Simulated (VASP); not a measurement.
# A slab model of a single sheet of Mg2Al2Se5

How does a single sheet of Mg2Al2Se5 behave as a surface?

Main program and level: VASP 6.6.1; LDA; plane waves and PAW (Se, Al, Mg).

### Step 1. Starting point

The cell holds 9 atoms: 5 Se, 2 Al and 2 Mg. Its edges and angles: a = 3.887 Å, b = 3.887 Å, c = 27.685 Å, α = 90.0°, β = 90.0°, γ = 120.0°. It derives from Mg2Al2Se5. 1 sheet cut from a layered arrangement of the crystal. Vacuum lies along c.

Structure file:

```cif
data_structure
_symmetry_space_group_name_H-M 'P 1'
_symmetry_Int_Tables_number 1
_cell_length_a 3.8873
_cell_length_b 3.8873
_cell_length_c 27.6849
_cell_angle_alpha 90.000
_cell_angle_beta 90.000
_cell_angle_gamma 120.000
_cell_volume 362.30
loop_
_atom_site_label
_atom_site_type_symbol
_atom_site_fract_x
_atom_site_fract_y
_atom_site_fract_z
_atom_site_occupancy
Se1 Se 0.33333 0.66667 0.72909 1
Se2 Se 0.66667 0.33333 0.60861 1
Se3 Se 0.00000 0.00000 0.50000 1
Se4 Se 0.33333 0.66667 0.39139 1
Se5 Se 0.66667 0.33333 0.27091 1
Al6 Al 0.66667 0.33333 0.69120 1
Al7 Al 0.33333 0.66667 0.30880 1
Mg8 Mg 0.33333 0.66667 0.55714 1
Mg9 Mg 0.66667 0.33333 0.44286 1
```

### Step 2. Relaxing the slab

All atoms relax at the fixed cell.

The input, INCAR:

```
SYSTEM = Mg2Al2Se5
PREC = Normal
ENCUT = 300
EDIFF = 1E-05
NELM = 120
ISMEAR = 0
SIGMA = 0.05
LREAL = .FALSE.
ALGO = Fast
GGA = CA
NBANDS = 29
LORBIT = 11
LWAVE = .FALSE.
LCHARG = .FALSE.
KPAR = 4
IBRION = 2
NSW = 40
ISIF = 2
EDIFFG = -0.03
POTIM = 0.4
MAXMIX = 40
IDIPOL = 3
LDIPOL = .TRUE.
DIPOL = 0.5 0.5 0.5
```

The input, POSCAR:

```
Mg2Al2Se5
1.0
    3.8872864200      0.0000000000      0.0000000000
   -1.9436432100      3.3664887910      0.0000000000
    0.0000000000      0.0000000000     27.6849024961
Se Al Mg
5 2 2
Direct
    0.3333333330      0.6666666670      0.7290942240
    0.6666666670      0.3333333330      0.6086058500
    0.0000000000      0.0000000000      0.5000000000
    0.3333333330      0.6666666670      0.3913941500
    0.6666666670      0.3333333330      0.2709057760
    0.6666666670      0.3333333330      0.6911979530
    0.3333333330      0.6666666670      0.3088020470
    0.3333333330      0.6666666670      0.5571369710
    0.6666666670      0.3333333330      0.4428630290
```

The input, KPOINTS:

```
Automatic mesh
0
Gamma
9 9 1
0 0 0
```

The projector-augmented-wave data sets are Se, Al and Mg (LDA family, release 64).

Started as:

```bash
$ mpirun -np 4 vasp_std
```

Log:

```text
[banner, memory and clock lines left out]
running    4 mpi-ranks, on    1 nodes
 distrk:  each k-point on    1 cores,    4 groups
 distr:  one band on    1 cores,    1 groups

 POSCAR found type information on POSCAR SeAlMg
 POSCAR found :  3 types and       9 ions
 LDA part: xc-table for (Slater(with rela. corr.)+CA(PZ))
 , standard interpolation
 POSCAR, INCAR and KPOINTS ok, starting setup
 FFT: planning ... GRIDC
 FFT: planning ... GRID_SOFT
 FFT: planning ... GRID
 WAVECAR not read
 entering main loop
       N       E                     dE             d eps       ncg     rms          rms(c)
DAV:   1     0.181980720599E+03    0.18198E+03   -0.10601E+04   696   0.684E+02
DAV:   2    -0.191448130173E+02   -0.20113E+03   -0.19514E+03   975   0.159E+02
DAV:   3    -0.427277665689E+02   -0.23583E+02   -0.23431E+02   823   0.587E+01
DAV:   4    -0.434649410618E+02   -0.73717E+00   -0.73608E+00   944   0.121E+01
DAV:   5    -0.434815571664E+02   -0.16616E-01   -0.16612E-01   891   0.172E+00    0.777E+00
RMM:   6    -0.422102913606E+02    0.12713E+01   -0.17191E+00   696   0.403E+00    0.467E+00
RMM:   7    -0.420016341901E+02    0.20866E+00   -0.19611E+00   696   0.413E+00    0.158E+00
RMM:   8    -0.419681197117E+02    0.33514E-01   -0.34179E-01   696   0.212E+00    0.423E-01
RMM:   9    -0.419599496352E+02    0.81701E-02   -0.28693E-02   698   0.706E-01    0.142E-01
RMM:  10    -0.419612432401E+02   -0.12936E-02   -0.86475E-03   751   0.302E-01    0.127E-01
RMM:  11    -0.419611815147E+02    0.61725E-04   -0.26412E-03   696   0.197E-01    0.387E-02
RMM:  12    -0.419612042023E+02   -0.22688E-04   -0.26192E-04   720   0.764E-02    0.236E-02
RMM:  13    -0.419613619686E+02   -0.15777E-03   -0.98189E-05   682   0.403E-02    0.115E-02
RMM:  14    -0.419613871810E+02   -0.25212E-04   -0.28201E-05   519   0.211E-02    0.481E-03
RMM:  15    -0.419614546864E+02   -0.67505E-04   -0.95754E-06   469   0.117E-02    0.256E-03
RMM:  16    -0.419614905444E+02   -0.35858E-04   -0.13657E-05   479   0.105E-02    0.667E-03
RMM:  17    -0.419615020655E+02   -0.11521E-04   -0.29645E-06   418   0.564E-03    0.111E-03
RMM:  18    -0.419615049260E+02   -0.28605E-05   -0.43272E-07   277   0.367E-03
   1 F= -.41961505E+02 E0= -.41961505E+02  d E =-.419615E+02
 curvature:   0.00 expect dE= 0.000E+00 dE for cont linesearch  0.000E+00
 trial: gam= 0.00000 g(F)=  0.647E-02 g(S)=  0.000E+00 ort = 0.000E+00 (trialstep = 0.100E+01)
 search vector abs. value=  0.647E-02
 bond charge predicted
       N       E                     dE             d eps       ncg     rms          rms(c)
DAV:   1    -0.419656945946E+02   -0.41925E-02   -0.19130E-01   815   0.171E+00    0.205E-01
RMM:   2    -0.419684006950E+02   -0.27061E-02   -0.18041E-02   696   0.475E-01    0.333E-01
RMM:   3    -0.419659755129E+02    0.24252E-02   -0.61977E-03   696   0.262E-01    0.639E-02
RMM:   4    -0.419659971828E+02   -0.21670E-04   -0.80730E-04   697   0.116E-01    0.355E-02
RMM:   5    -0.419660353184E+02   -0.38136E-04   -0.50341E-04   667   0.715E-02    0.237E-02
RMM:   6    -0.419660394221E+02   -0.41038E-05   -0.54755E-05   614   0.316E-02
   2 F= -.41966039E+02 E0= -.41966039E+02  d E =-.453450E-02
[... from here on, the cycles between the ionic steps are left out ...]
   3 F= -.41966905E+02 E0= -.41966905E+02  d E =-.539997E-02
   4 F= -.41969770E+02 E0= -.41969770E+02  d E =-.286502E-02
   5 F= -.41971295E+02 E0= -.41971295E+02  d E =-.438980E-02
   6 F= -.41971455E+02 E0= -.41971455E+02  d E =-.455019E-02
   7 F= -.41974524E+02 E0= -.41974524E+02  d E =-.306883E-02
   8 F= -.41981639E+02 E0= -.41981639E+02  d E =-.101835E-01
   9 F= -.41986567E+02 E0= -.41986567E+02  d E =-.151121E-01
  10 F= -.41986648E+02 E0= -.41986648E+02  d E =-.151928E-01
  11 F= -.41986658E+02 E0= -.41986658E+02  d E =-.152032E-01
  12 F= -.41986546E+02 E0= -.41986546E+02  d E =0.111957E-03
  13 F= -.41986990E+02 E0= -.41986990E+02  d E =-.331636E-03
  14 F= -.41986937E+02 E0= -.41986937E+02  d E =0.533457E-04
 trial-energy change:    0.000053  1 .order    0.000028   -0.000712    0.000768
 step:   1.6844(harm=  1.6844)  dis= 0.00362  next Energy=   -41.987161 (dE=-0.171E-03)
 bond charge predicted
       N       E                     dE             d eps       ncg     rms          rms(c)
DAV:   1    -0.419870318801E+02   -0.89589E-04   -0.26963E-02   746   0.653E-01    0.795E-02
RMM:   2    -0.419871319269E+02   -0.10005E-03   -0.14135E-03   690   0.151E-01    0.180E-02
RMM:   3    -0.419871504259E+02   -0.18499E-04   -0.15703E-04   656   0.558E-02    0.144E-02
RMM:   4    -0.419871517937E+02   -0.13678E-05   -0.21614E-05   486   0.225E-02
  15 F= -.41987152E+02 E0= -.41987152E+02  d E =-.161834E-03
 curvature:  -1.75 expect dE=-0.625E-06 dE for cont linesearch -0.470E-07
 trial: gam=-0.02627 g(F)=  0.358E-06 g(S)=  0.000E+00 ort = 0.337E-05 (trialstep = 0.314E+01)
 search vector abs. value=  0.472E-06
 reached required accuracy - stopping structural energy minimisation
```

It took 33 s on 4 MPI ranks of AMD EPYC 9R45, shared host; peak memory 0.72 GiB.

Lines that name or quote the potential files are left out of all logs, and their timing lines are given in words.

From OUTCAR (step 2):

```text
ion  position               nearest neighbor table
   1  0.333  0.667  0.729-   6 2.48   6 2.48   6 2.48
   2  0.667  0.333  0.609-   6 2.29   8 2.66   8 2.66   8 2.66
   3  0.000  0.000  0.500-   8 2.75   9 2.75   8 2.75   9 2.75   9 2.75   8 2.75
   4  0.333  0.667  0.391-   7 2.29   9 2.66   9 2.66   9 2.66
   5  0.667  0.333  0.271-   7 2.48   7 2.48   7 2.48
   6  0.667  0.333  0.691-   2 2.29   1 2.48   1 2.48   1 2.48
   7  0.333  0.667  0.309-   4 2.29   5 2.48   5 2.48   5 2.48
   8  0.333  0.667  0.557-   2 2.66   2 2.66   2 2.66   3 2.75   3 2.75   3 2.75
   9  0.667  0.333  0.443-   4 2.66   4 2.66   4 2.66   3 2.75   3 2.75   3 2.75

  LATTYP: Found a hexagonal cell.
 ALAT       =     3.8872864200
 C/A-ratio  =     7.1219096061

 Subroutine GETGRP returns: Found 12 space group operations
 (whereof 12 operations were pure point group operations)

The static configuration has the point symmetry D_3d.

 Found     12 irreducible k-points:

   k-points           NKPTS =     12   k-points in BZ     NKDIM =     12   number of bands    NBANDS=     29

   dimension x,y,z NGX =    16 NGY =   16 NGZ =  120
   dimension x,y,z NGXF=    32 NGYF=   32 NGZF=  240

   ENCUT  =  300.0 eV  22.05 Ry    4.70 a.u.   5.49  5.49 39.10*2*pi/ulx,y,z

   NELECT =      40.0000    total number of electrons

 k-points in reciprocal lattice and weights: Automatic mesh
   0.00000000  0.00000000  0.00000000       0.012
   0.11111111  0.00000000  0.00000000       0.074
   0.22222222 -0.00000000  0.00000000       0.074
   0.33333333  0.00000000  0.00000000       0.074
   0.44444444 -0.00000000  0.00000000       0.074
   0.11111111  0.11111111  0.00000000       0.074
   0.22222222  0.11111111  0.00000000       0.148
   0.33333333  0.11111111  0.00000000       0.148
   0.44444444  0.11111111  0.00000000       0.074
   0.22222222  0.22222222  0.00000000       0.074
   0.33333333  0.22222222  0.00000000       0.148
   0.33333333  0.33333333  0.00000000       0.025

 dipolmoment           0.000000      0.000000      0.000000 electrons x Angstroem

 average (electrostatic) potential at core
       1 -64.8743       2 -63.5336       3 -63.3486       4 -63.5336       5 -64.8743
       6 -79.5221       7 -79.5221       8 -41.2653       9 -41.2653

 E-fermi :  -0.1793

 k-point     1 :       0.0000    0.0000    0.0000
  band No.  band energies     occupation
    ...
     16      -0.9863      2.00000
     17      -0.6931      2.00000
     18      -0.6931      2.00000
     19      -0.4251      2.00000
     20      -0.4251      2.00000
     21       0.8117      0.00000
     22       0.9959      0.00000
     23       2.8849      0.00000
     24       3.5661      0.00000
     25       3.7477      0.00000
    ...

 k-point     2 :       0.1111    0.0000    0.0000
  band No.  band energies     occupation
    ...
     16      -1.1789      2.00000
     17      -1.0699      2.00000
     18      -0.8935      2.00000
     19      -0.7844      2.00000
     20      -0.4472      2.00000
     21       1.5177      0.00000
     22       1.6374      0.00000
     23       3.3859      0.00000
     24       3.4778      0.00000
     25       3.5319      0.00000
    ...

 k-point     3 :       0.2222   -0.0000    0.0000
  band No.  band energies     occupation
    ...
     16      -1.6950      2.00000
     17      -1.5515      2.00000
     18      -1.2547      2.00000
     19      -1.0174      2.00000
     20      -0.5722      2.00000
     21       1.8739      0.00000
     22       1.9719      0.00000
     23       3.3199      0.00000
     24       3.4332      0.00000
     25       3.8181      0.00000
    ...

  Total       -2.3797692     -2.3797692      0.0067965      0.0000000      0.0000000      0.0000000
  in kB      -10.5239485    -10.5239485      0.0300557      0.0000000      0.0000000      0.0000000
  external PRESSURE =      -7.0059471 kB  Pullay stress =       0.0000000 kB

  energy-cutoff  :      300.00
  volume of cell :      362.30
      direct lattice vectors                 reciprocal lattice vectors
     3.887286420  0.000000000  0.000000000     0.257248860  0.148522699  0.000000000
    -1.943643210  3.366488791  0.000000000     0.000000000  0.297045397  0.000000000
     0.000000000  0.000000000 27.684902496     0.000000000  0.000000000  0.036120770

 POSITION                                       TOTAL-FORCE (eV/Angst)
 -----------------------------------------------------------------------------------
     -0.00000      2.24433     20.08717         0.000000      0.000000      0.001493
      1.94364      1.12216     16.75947         0.000000     -0.000000     -0.000331
      0.00000      0.00000     13.84245         0.000000      0.000000     -0.000000
     -0.00000      2.24433     10.92544        -0.000000      0.000000      0.000331
      1.94364      1.12216      7.59774        -0.000000      0.000000     -0.001493
      1.94364      1.12216     19.04478        -0.000000     -0.000000      0.001393
     -0.00000      2.24433      8.64013         0.000000      0.000000     -0.001393
     -0.00000      2.24433     15.39601        -0.000000      0.000000     -0.000604
      1.94364      1.12216     12.28889         0.000000      0.000000      0.000604
 -----------------------------------------------------------------------------------
    total drift:                                0.000000     -0.000000     -0.000000

  FREE ENERGIE OF THE ION-ELECTRON SYSTEM (eV)
  ---------------------------------------------------
  free  energy   TOTEN  =       -41.9871517937 eV

  energy  without entropy=      -41.9871517937  energy(sigma->0) =      -41.98715179

 reached required accuracy - stopping structural energy minimisation

 vacuum level on the upper side and lower side of the slab         4.717         4.717

 total charge
# of ion       s       p       d       tot
------------------------------------------
    1        1.454   2.420   0.023   3.897
    2        1.442   2.514   0.020   3.976
    3        1.441   2.493   0.012   3.946
    4        1.442   2.514   0.020   3.976
    5        1.454   2.420   0.023   3.897
    6        0.398   0.353   0.000   0.751
    7        0.398   0.353   0.000   0.751
    8        0.155   0.141   0.038   0.334
    9        0.155   0.141   0.038   0.334
--------------------------------------------------
tot          8.341  13.348   0.175  21.864

[... 3 further parts left out ...]
```

The gap is read on the k-mesh alone, so it is an upper bound where the band edges lie off the mesh. The run keeps the 12 symmetry operations of its start, so it cannot find a distortion of lower symmetry.

The steps of the relaxation:

```
step  energy less that of the first step (eV)  largest force (eV/Å)
   1                                   0.0000                0.2638
   2                                  -0.0045                0.1243
   3                                  -0.0054                0.1971
   4                                  -0.0083                0.1098
   5                                  -0.0098                0.1135
   6                                  -0.0099                0.1300
   7                                  -0.0130                0.1115
   8                                  -0.0201                0.0739
   9                                  -0.0251                0.0560
  10                                  -0.0251                0.0404
  11                                  -0.0252                0.0466
  12                                  -0.0250                0.1037
  13                                  -0.0255                0.0401
  14                                  -0.0254                0.0415
  15                                  -0.0256                0.0015
```

The atoms that moved most (Å):

```
atom     dx     dy      dz  length
 Se1  0.000  0.000  -0.098   0.098
 Se5  0.000  0.000   0.098   0.098
 Al7  0.000  0.000   0.091   0.091
 Al6  0.000  0.000  -0.091   0.091
 Se2  0.000  0.000  -0.090   0.090
 Se4  0.000  0.000   0.090   0.090
 Mg8  0.000  0.000  -0.028   0.028
 Mg9  0.000  0.000   0.028   0.028
```

Final coordinates:

```
Se Al Mg
1.0
     3.88729    0.00000    0.00000
    -1.94364    3.36649    0.00000
     0.00000    0.00000   27.68490
Se Al Mg
5 2 2
Direct
  0.33333 0.66667 0.72556
  0.66667 0.33333 0.60536
  0.00000 0.00000 0.50000
  0.33333 0.66667 0.39464
  0.66667 0.33333 0.27444
  0.66667 0.33333 0.68791
  0.33333 0.66667 0.31209
  0.33333 0.66667 0.55612
  0.66667 0.33333 0.44388
```

This step gave:

* electronic cycles: 93
* electrons: 40
* free energy (TOTEN): -41.99 eV
* Fermi energy: -0.1793 eV
* labelled metallic, from the levels on this mesh: no
* dipole moment: 0, 0, 0 e·Å
* gap on the k-mesh: 1.237 eV
* least direct gap on the k-mesh: 1.237 eV

The run ended after 15 ionic steps, 0.026 eV below its first step, once the forces on the free atoms met EDIFFG = -0.03.

Only the dipole across the slab is computed (IDIPOL = 3); zeros along the plane are no results.

(Part 1 of 3 ends here.)

[Lines on the potential files, build, host, timing and source positions are cut from VASP's logs without a mark.]

[Logs are printed without paths, hosts, clocks, repeated set-up lines and the standing remarks that a program may print on its own settings, such as how far it seeks lower states.]

[Hosts, paths, dates, database ids (printed as entryN), source tags and the programs' standing remarks are cut or masked in the printed files.]

[In band tables of VASP the shares of atoms and orbitals are scaled to a sum of 1 inside the atoms' spheres.]

[Runs that stopped without an error message from VASP are left out.]
